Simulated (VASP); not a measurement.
# MnRh (Pm-3m) in VASP: single point with PBEsol

Aim: the single point of MnRh with PBEsol.

All numbers are computed with VASP 6.6.1; they aren't measurements. Logs are shortened: lines on timing, memory, paths and dates and some standing lists are left out, and cuts for length are marked.

### Step 1. The cell of the first run

It takes space group Pm-3m (No. 221, cubic). Conventional cell: a = 3.044 Å, b = 3.044 Å, c = 3.044 Å, α = 90.00°, β = 90.00°, γ = 90.00°. Mn (site symmetry m-3m) has 8 Rh at 2.64 Å and 6 Mn at 3.04 Å within 3.5 Å. Rh (site symmetry m-3m) has 8 Mn at 2.64 Å and 6 Rh at 3.04 Å within 3.5 Å.

### Step 2. Single point, PBEsol, non-collinear spin, typed start, spin-orbit coupling

INCAR

```
SYSTEM = MnRh
PREC = Accurate
ENCUT = 500
EDIFF = 1E-6
ISMEAR = -1
SIGMA = 0.1
LREAL = .False.
LASPH = .True.
NELM = 200
ALGO = Normal
ISIF = 2
LWAVE = .False.
LCHARG = .True.
MAGMOM = 2.309 2.309 2.309 0 0 0
LORBIT = 11
LSORBIT = .True.
GGA_COMPAT = .False.
LORBMOM = .True.
LMAXMIX = 4
GGA = PS
LVHAR = .True.
NBANDS = 40
```

KPOINTS

```
Automatic mesh
0
Gamma
  5 5 5
  0 0 0
```

POSCAR

```
MnRh
1.0
    3.0440000000      0.0000000000      0.0000000000
    0.0000000000      3.0440000000      0.0000000000
    0.0000000000      0.0000000000      3.0440000000
Mn Rh
1 1
Direct
    0.0000000000      0.0000000000      0.0000000000
    0.5000000000      0.5000000000      0.5000000000
```

Potentials or basis: VASP PAW PBE potentials, release 64 (Mn_pv, Rh_pv).

Run with:

```bash
$ cat potpaw_PBE.64/Mn_pv/POTCAR potpaw_PBE.64/Rh_pv/POTCAR > POTCAR
$ mpirun -np 1 vasp_ncl > vasp.out
```

OUTCAR:

```text
SYSTEM = MnRh
   PREC = Accurate
   ENCUT = 500
   EDIFF = 1E-6
   ISMEAR = -1
   LREAL = .False.
   LASPH = .True.
   NELM = 200
   ISIF = 2
   LORBIT = 11
   LSORBIT = .True.
   GGA = PS

 ion  position               nearest neighbor table
   1  0.000  0.000  0.000-   2 2.64   2 2.64   2 2.64   2 2.64   2 2.64   2 2.64   2 2.64   2 2.64

   2  0.500  0.500  0.500-   1 2.64   1 2.64   1 2.64   1 2.64   1 2.64   1 2.64   1 2.64   1 2.64

  LATTYP: Found a simple cubic cell.
 ALAT       =     3.0440000000

  Lattice vectors:

 A1 = (   3.0440000000,   0.0000000000,   0.0000000000)
 A2 = (   0.0000000000,   3.0440000000,   0.0000000000)
 A3 = (   0.0000000000,   0.0000000000,   3.0440000000)

Analysis of symmetry for initial positions (statically):
=====================================================================
 Subroutine PRICEL returns:
 Original cell was already a primitive cell.

 Routine SETGRP: Setting up the symmetry group for a
 simple cubic supercell.

 Subroutine GETGRP returns: Found 48 space group operations
 (whereof 48 operations were pure point group operations)
 out of a pool of 48 trial point group operations.

The static configuration has the point symmetry O_h .

Analysis of symmetry for dynamics (positions and initial velocities):
=====================================================================
 Subroutine PRICEL returns:
 Original cell was already a primitive cell.

 Routine SETGRP: Setting up the symmetry group for a
 simple cubic supercell.

 Subroutine GETGRP returns: Found 48 space group operations
 (whereof 48 operations were pure point group operations)
 out of a pool of 48 trial point group operations.

The dynamic configuration has the point symmetry O_h .

Analysis of structural, dynamic, and magnetic symmetry:
=====================================================================
 Subroutine PRICEL returns:
 Original cell was already a primitive cell.

 Routine SETGRP: Setting up the symmetry group for a
 simple cubic supercell.

 Subroutine GETGRP returns: Found  6 space group operations
 (whereof  6 operations were pure point group operations)
 out of a pool of 48 trial point group operations.

The overall configuration has the point symmetry S_6 .

 Subroutine INISYM returns: Found  6 space group operations
 (whereof  6 operations are pure point group operations),
 and found     1 'primitive' translations

----------------------------------------------------------------------------------------

[... 1156 lines left out ...]
 -----------------------------------------------------------------------------------
    total drift:                                0.000000     -0.000000     -0.000000

  FREE ENERGIE OF THE ION-ELECTRON SYSTEM (eV)
  ---------------------------------------------------
  free  energy   TOTEN  =       -18.1730837106 eV

  energy  without entropy=      -18.1267411875  energy(sigma->0) =      -18.14991245

 orbital moment (x)

 # of ion     p       d       tot
 ----------------------------------------
  1        -0.000   0.016   0.015
  2         0.000  -0.002  -0.001
 ----------------------------------------
           -0.000   0.014   0.014

 orbital moment (y)

 # of ion     p       d       tot
 ----------------------------------------
  1        -0.000   0.016   0.015
  2         0.000  -0.002  -0.001
 ----------------------------------------
           -0.000   0.014   0.014

 orbital moment (z)

 # of ion     p       d       tot
 ----------------------------------------
  1        -0.000   0.016   0.015
  2         0.000  -0.002  -0.001
 ----------------------------------------
           -0.000   0.014   0.014

 Spin-Orbit-Coupling matrix elements

 Ion:    1  E_soc:     -0.0273729
 l=   1
     0.0000000    -0.0036866    -0.0036866
    -0.0036866     0.0000000    -0.0036866
    -0.0036866    -0.0036866     0.0000000
 l=   2
     0.0000000    -0.0001589     0.0000000    -0.0001589    -0.0007166
    -0.0001589     0.0000000    -0.0005375    -0.0001589    -0.0001792
     0.0000000    -0.0005375     0.0000000    -0.0005375     0.0000000
    -0.0001589    -0.0001589    -0.0005375     0.0000000    -0.0001792
    -0.0007166    -0.0001792     0.0000000    -0.0001792     0.0000000
 l=   3
     0.0000000     0.0000000     0.0000000     0.0000000     0.0000000     0.0000000     0.0000000
     0.0000000     0.0000000     0.0000000     0.0000000     0.0000000     0.0000000     0.0000000
     0.0000000     0.0000000     0.0000000     0.0000000     0.0000000     0.0000000     0.0000000
     0.0000000     0.0000000     0.0000000     0.0000000     0.0000000     0.0000000     0.0000000
     0.0000000     0.0000000     0.0000000     0.0000000     0.0000000     0.0000000     0.0000000
     0.0000000     0.0000000     0.0000000     0.0000000     0.0000000     0.0000000     0.0000000
     0.0000000     0.0000000     0.0000000     0.0000000     0.0000000     0.0000000     0.0000000

 Ion:    2  E_soc:     -0.3076323
 l=   1
     0.0000000    -0.0414458    -0.0414458
    -0.0414458     0.0000000    -0.0414458
    -0.0414458    -0.0414458     0.0000000
 l=   2
     0.0000000    -0.0018573     0.0000000    -0.0018573    -0.0079690
    -0.0018573     0.0000000    -0.0059768    -0.0018573    -0.0019922
     0.0000000    -0.0059768     0.0000000    -0.0059766     0.0000000
    -0.0018573    -0.0018573    -0.0059766     0.0000000    -0.0019923
    -0.0079690    -0.0019922     0.0000000    -0.0019923     0.0000000
 l=   3
     0.0000000     0.0000000     0.0000000     0.0000000     0.0000000     0.0000000     0.0000000
     0.0000000     0.0000000     0.0000000     0.0000000     0.0000000     0.0000000     0.0000000
     0.0000000     0.0000000     0.0000000     0.0000000     0.0000000     0.0000000     0.0000000
     0.0000000     0.0000000     0.0000000     0.0000000     0.0000000     0.0000000     0.0000000
     0.0000000     0.0000000     0.0000000     0.0000000     0.0000000     0.0000000     0.0000000
     0.0000000     0.0000000     0.0000000     0.0000000     0.0000000     0.0000000     0.0000000
     0.0000000     0.0000000     0.0000000     0.0000000     0.0000000     0.0000000     0.0000000

 total charge

# of ion       s       p       d       tot
------------------------------------------
    1        0.350   6.285   4.916  11.551
    2        0.390   6.266   7.125  13.781
--------------------------------------------------
tot          0.740  12.552  12.040  25.332

 magnetization (x)

# of ion       s       p       d       tot
------------------------------------------
    1        0.012   0.011   1.986   2.009
    2       -0.012  -0.004   0.252   0.236
--------------------------------------------------
tot          0.001   0.006   2.239   2.245

 magnetization (y)

# of ion       s       p       d       tot
------------------------------------------
    1        0.012   0.011   1.986   2.009
    2       -0.012  -0.004   0.252   0.236
--------------------------------------------------
tot          0.001   0.006   2.239   2.245

 magnetization (z)

# of ion       s       p       d       tot
------------------------------------------
    1        0.012   0.011   1.986   2.009
    2       -0.012  -0.004   0.252   0.236
--------------------------------------------------
tot          0.001   0.006   2.239   2.245
```

OSZICAR:

```text
N       E                     dE             d eps       ncg     rms          rms(c)
DAV:   1     0.348211053528E+03    0.34821E+03   -0.15819E+04  1896   0.171E+03
DAV:   2    -0.255017039072E+01   -0.35076E+03   -0.33538E+03  1856   0.523E+02
[... 16 lines left out ...]
DAV:  19    -0.181730936213E+02    0.13329E-04   -0.37009E-04  1904   0.133E-01    0.641E-03
DAV:  20    -0.181730945529E+02   -0.93162E-06   -0.24840E-04  1864   0.108E-01    0.594E-03
DAV:  21    -0.181730852627E+02    0.92902E-05   -0.97906E-05  1888   0.679E-02    0.237E-03
DAV:  22    -0.181730847144E+02    0.54832E-06   -0.40587E-05  1696   0.472E-02    0.183E-03
DAV:  23    -0.181730838767E+02    0.83768E-06   -0.18548E-05  1664   0.320E-02    0.127E-03
DAV:  24    -0.181730837106E+02    0.16612E-06   -0.96401E-06  1672   0.233E-02
   1 F= -.18173084E+02 E0= -.18149912E+02  d E =-.463425E-01  mag=     2.3103     2.3103     2.3103
```

Wall time 1.8 min (1 thread of Intel Xeon 8481C, shared host); peak memory 0.22 GiB.

Results:

```
Free energy                                           : -18.1731 eV
Pressure                                              : -10.3 GPa
Net moment                                            : 4.00 μB per cell
Valence electrons inside the program's atomic spheres : Mn 11.55; Rh 13.78
```

Moments on the atoms (μB; x, y, z):
```
Mn  2.01 2.01 2.01
Rh  0.24 0.24 0.24
```

Caveat: the k points lie up to 0.41 Å⁻¹ apart; the PAW data sets were made with another functional, which shifts forces and pressure a little.
